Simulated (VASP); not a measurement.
# BaNiS2 (P4/nmm) in VASP: single point with PBEsol+U

Aim: the single point of BaNiS2 with PBEsol+U.

Program: VASP 6.6.1. These are calculated values, not measurements. Logs are shortened: lines on timing, memory, paths and dates and some standing lists are left out, and cuts for length are marked.

### Step 1. The cell of the first run

It takes space group P4/nmm (No. 129, tetragonal). The conventional cell has a = 4.430 Å, b = 4.430 Å, c = 8.893 Å, α = 90.00°, β = 90.00°, γ = 90.00°. Ba (site symmetry 4mm) has 9 S at 3.09 to 3.50 Å and 5 Ni at 3.48 to 3.69 Å within 4.1 Å. Ni (site symmetry 4mm) has 5 S at 2.32 to 2.34 Å within 3.1 Å. S (site symmetry -4m2) has 4 Ni at 2.34 Å and 4 S at 3.13 Å within 3.2 Å. S (site symmetry 4mm) has 1 Ni at 2.32 Å and 5 Ba at 3.09 to 3.16 Å within 3.2 Å.

### Step 2. Single point, PBEsol+U, collinear spin, ferromagnetic start

INCAR

```
SYSTEM = BaNiS2
ALGO = Normal
EDIFF = 1E-7
ENCUT = 520
GGA = PS
ISIF = 2
ISMEAR = 0
ISPIN = 2
LASPH = .TRUE.
LCHARG = .FALSE.
LDAU = .TRUE.
LDAUJ = 0 0 0
LDAUL = -1 2 -1
LDAUPRINT = 1
LDAUTYPE = 2
LDAUU = 0 2 0
LMAXMIX = 4
LORBIT = 11
LREAL = .FALSE.
LWAVE = .FALSE.
MAGMOM = 0 0 2 2 0 0 0 0
NBANDS = 46
NELM = 150
PREC = Accurate
SIGMA = 0.05
```

KPOINTS

```
k-points
0
G
  4 4 2
  0 0 0
```

POSCAR

```
BaNiS2
1.0
    4.4299997000      0.0000000000      0.0000000000
    0.0000000000      4.4299997000      0.0000000000
    0.0000000000      0.0000000000      8.8929993900
Ba Ni S
2 2 4
Direct
    0.5000000000      0.0000000000      0.8048000000
    0.0000000000      0.5000000000      0.1952000000
    0.5000000000      0.0000000000      0.4135000000
    0.0000000000      0.5000000000      0.5865000000
    0.0000000000      0.0000000000      0.5000000000
    0.5000000000      0.5000000000      0.5000000000
    0.5000000000      0.0000000000      0.1528000000
    0.0000000000      0.5000000000      0.8472000000
```

Potentials or basis: VASP PAW PBE potentials, release 64 (Ba_sv, Ni, S).

Command:

```console
> cat potpaw_PBE.64/Ba_sv/POTCAR potpaw_PBE.64/Ni/POTCAR potpaw_PBE.64/S/POTCAR > POTCAR
> mpirun -np 1 vasp_std > vasp.out
```

OUTCAR:

```text
SYSTEM = BaNiS2
   EDIFF = 1E-7
   ENCUT = 520
   GGA = PS
   ISIF = 2
   ISMEAR = 0
   ISPIN = 2
   LASPH = .TRUE.
   LORBIT = 11
   LREAL = .FALSE.
   NELM = 150
   PREC = Accurate

 ion  position               nearest neighbor table
   1  0.500  0.000  0.805-   7 3.09   8 3.16   8 3.16   8 3.16   8 3.16   3 3.48   5 3.50   5 3.50
                             6 3.50   6 3.50   4 3.69   4 3.69   4 3.69   4 3.69   2 4.68   2 4.68
   2  0.000  0.500  0.195-   8 3.09   7 3.16   7 3.16   7 3.16   7 3.16   4 3.48   5 3.50   6 3.50
                             6 3.50   5 3.50   3 3.69   3 3.69   3 3.69   3 3.69   1 4.68   1 4.68
   3  0.500  0.000  0.413-   7 2.32   6 2.34   5 2.34   6 2.34   5 2.34   1 3.48   2 3.69   2 3.69
                             2 3.69   2 3.69
   4  0.000  0.500  0.587-   8 2.32   6 2.34   5 2.34   5 2.34   6 2.34   2 3.48   1 3.69   1 3.69
                             1 3.69   1 3.69
   5  0.000  0.000  0.500-   3 2.34   4 2.34   4 2.34   3 2.34   2 3.50   1 3.50   1 3.50   2 3.50

   6  0.500  0.500  0.500-   3 2.34   4 2.34   3 2.34   4 2.34   1 3.50   1 3.50   2 3.50   2 3.50

   7  0.500  0.000  0.153-   3 2.32   1 3.09   2 3.16   2 3.16   2 3.16   2 3.16
   8  0.000  0.500  0.847-   4 2.32   2 3.09   1 3.16   1 3.16   1 3.16   1 3.16

  LATTYP: Found a simple tetragonal cell.
 ALAT       =     4.4299997000
 C/A-ratio  =     2.0074492082

  Lattice vectors:

 A1 = (   4.4299997000,   0.0000000000,   0.0000000000)
 A2 = (   0.0000000000,   4.4299997000,   0.0000000000)
 A3 = (   0.0000000000,   0.0000000000,   8.8929993900)

Analysis of symmetry for initial positions (statically):
=====================================================================
 Subroutine PRICEL returns:
 Original cell was already a primitive cell.

 Routine SETGRP: Setting up the symmetry group for a
 simple tetragonal supercell.

 Subroutine GETGRP returns: Found 16 space group operations
 (whereof  8 operations were pure point group operations)
 out of a pool of 16 trial point group operations.

The static configuration has the point symmetry D_2d.
 The point group associated with its full space group is D_4h.

Analysis of symmetry for dynamics (positions and initial velocities):
=====================================================================
 Subroutine PRICEL returns:
 Original cell was already a primitive cell.

 Routine SETGRP: Setting up the symmetry group for a
 simple tetragonal supercell.

 Subroutine GETGRP returns: Found 16 space group operations
 (whereof  8 operations were pure point group operations)
 out of a pool of 16 trial point group operations.

[... 228 lines left out ...]
  ext. energy  EPLUGINS =         0.00000000
  ---------------------------------------------------
  free energy    TOTEN  =       -41.53004653 eV

  energy without entropy =      -41.52626596  energy(sigma->0) =      -41.52815624

 E-fermi :   4.1703     XC(G=0): -10.0838

 val. band max:        4.1450382442   @ k =   0.2500   0.0000   0.5000
 cond. band min:       4.1715770239   @ k =   0.5000   0.0000   0.5000
 fundamental gap:      0.0265387797
 Fermi energy:         4.1702958839

 spin component 1

 k-point     1 :       0.0000    0.0000    0.0000
  band No.  band energies     occupation
      1     -22.4889      1.00000
      2     -22.4655      1.00000
      3     -10.2379      1.00000
      4      -8.2197      1.00000
      5      -7.9466      1.00000
      6      -7.9207      1.00000
[... 553 lines left out ...]
     43      10.7161      0.00000
     44      10.7161      0.00000
 Fermi energy:         4.1702958839

 spin component 2

 k-point     1 :       0.0000    0.0000    0.0000
  band No.  band energies     occupation
      1     -22.4864      1.00000
      2     -22.4631      1.00000
      3     -10.1575      1.00000
      4      -8.1876      1.00000
      5      -7.9027      1.00000
      6      -7.7478      1.00000
[... 553 lines left out ...]
     43      10.7372      0.00000
     44      10.7372      0.00000
 [bands above 44 left out]

------------------------ aborting loop because EDIFF is reached ----------------------------------------

  FORCE on cell =-STRESS in cart. coord.  units (eV):
  Direction    XX          YY          ZZ          XY          YZ          ZX
  --------------------------------------------------------------------------------------
  -------------------------------------------------------------------------------------
  Total       -3.4496947     -3.4496947     -2.1865559      0.0000000      0.0000000      0.0000000
  in kB      -31.6690898    -31.6690898    -20.0731488      0.0000000      0.0000000      0.0000000
  external PRESSURE =     -27.8037762 kB  Pullay stress =       0.0000000 kB

 VOLUME and BASIS-vectors are now :
 -----------------------------------------------------------------------------
  energy-cutoff  :      520.00
  volume of cell :      174.52
      direct lattice vectors                 reciprocal lattice vectors
     4.429999700  0.000000000  0.000000000     0.225733650  0.000000000  0.000000000
     0.000000000  4.429999700  0.000000000     0.000000000  0.225733650  0.000000000
     0.000000000  0.000000000  8.892999390     0.000000000  0.000000000  0.112448001

 POSITION                                       TOTAL-FORCE (eV/Angst)
 -----------------------------------------------------------------------------------
      2.21500      0.00000      7.15709        -0.000000      0.000000     -0.154862
      0.00000      2.21500      1.73591        -0.000000      0.000000      0.154862
      2.21500      0.00000      3.67726        -0.000000      0.000000      0.026413
      0.00000      2.21500      5.21574         0.000000      0.000000     -0.026413
      0.00000      0.00000      4.44650        -0.000000     -0.000000      0.000000
      2.21500      2.21500      4.44650        -0.000000      0.000000      0.000000
      2.21500      0.00000      1.35885         0.000000      0.000000      0.329862
      0.00000      2.21500      7.53415        -0.000000     -0.000000     -0.329862
 -----------------------------------------------------------------------------------
    total drift:                                0.000000      0.000000      0.000000

  FREE ENERGIE OF THE ION-ELECTRON SYSTEM (eV)
  ---------------------------------------------------
  free  energy   TOTEN  =       -41.5300465253 eV

  energy  without entropy=      -41.5262659551  energy(sigma->0) =      -41.52815624

 total charge

# of ion       s       p       d       tot
------------------------------------------
    1        2.002   5.597   0.306   7.905
    2        2.002   5.597   0.306   7.905
    3        0.404   0.457   8.408   9.269
    4        0.404   0.457   8.408   9.269
    5        1.335   2.298   0.000   3.633
    6        1.335   2.298   0.000   3.633
    7        1.318   2.399   0.000   3.717
    8        1.318   2.399   0.000   3.717
--------------------------------------------------
tot         10.121  21.500  17.428  49.049

 magnetization (x)

# of ion       s       p       d       tot
------------------------------------------
    1        0.000   0.001   0.003   0.004
    2        0.000   0.001   0.003   0.004
    3        0.004   0.008   0.726   0.739
    4        0.004   0.008   0.726   0.739
    5        0.018   0.046   0.000   0.064
    6        0.018   0.046   0.000   0.064
    7        0.002   0.038   0.000   0.040
    8        0.002   0.038   0.000   0.040
--------------------------------------------------
tot          0.049   0.186   1.458   1.694
```

Run time: 6.4 min. Hardware: 1 thread of Oxide Virtual Turin-like, shared host; peak memory 0.41 GiB.

Results:

```
Free energy                                           : -41.5300 eV
Pressure                                              : -2.8 GPa
Largest force                                         : 0.330 eV/Å
Net moment                                            : 1.81 μB per cell
Site moments                                          : Ba +0.00; Ni +0.74; S +0.06, +0.04 (each value once) μB
Valence electrons inside the program's atomic spheres : Ba 7.91; Ni 9.27; S 3.63, 3.72 (each value once)
```

Forces in eV/Å, atoms in the order of the input:
```
Ba   0.000  0.000 -0.155
Ba   0.000  0.000  0.155
Ni   0.000  0.000  0.026
Ni   0.000  0.000 -0.026
S    0.000  0.000  0.000
S    0.000  0.000  0.000
S    0.000  0.000  0.330
S    0.000  0.000 -0.330
```

Stress tensor (GPa, compression positive):
```
-3.17  0.00  0.00
 0.00 -3.17  0.00
 0.00  0.00 -2.01
```

Eigenvalues of the final occupation matrices:
```csv
site,spin,trace,eigenvalues
site 3 d,1,4.58,0.88 0.92 0.92 0.92 0.94
site 3 d,2,3.85,0.40 0.74 0.89 0.89 0.93
site 4 d,1,4.58,0.88 0.92 0.92 0.92 0.94
site 4 d,2,3.85,0.40 0.74 0.89 0.89 0.93
```

Caveat: the PAW data sets were made with another functional, which shifts forces and pressure a little; spin-orbit coupling is left out, which moves the levels of the heavy elements. The state reached can hang on the start; a lower one may exist.
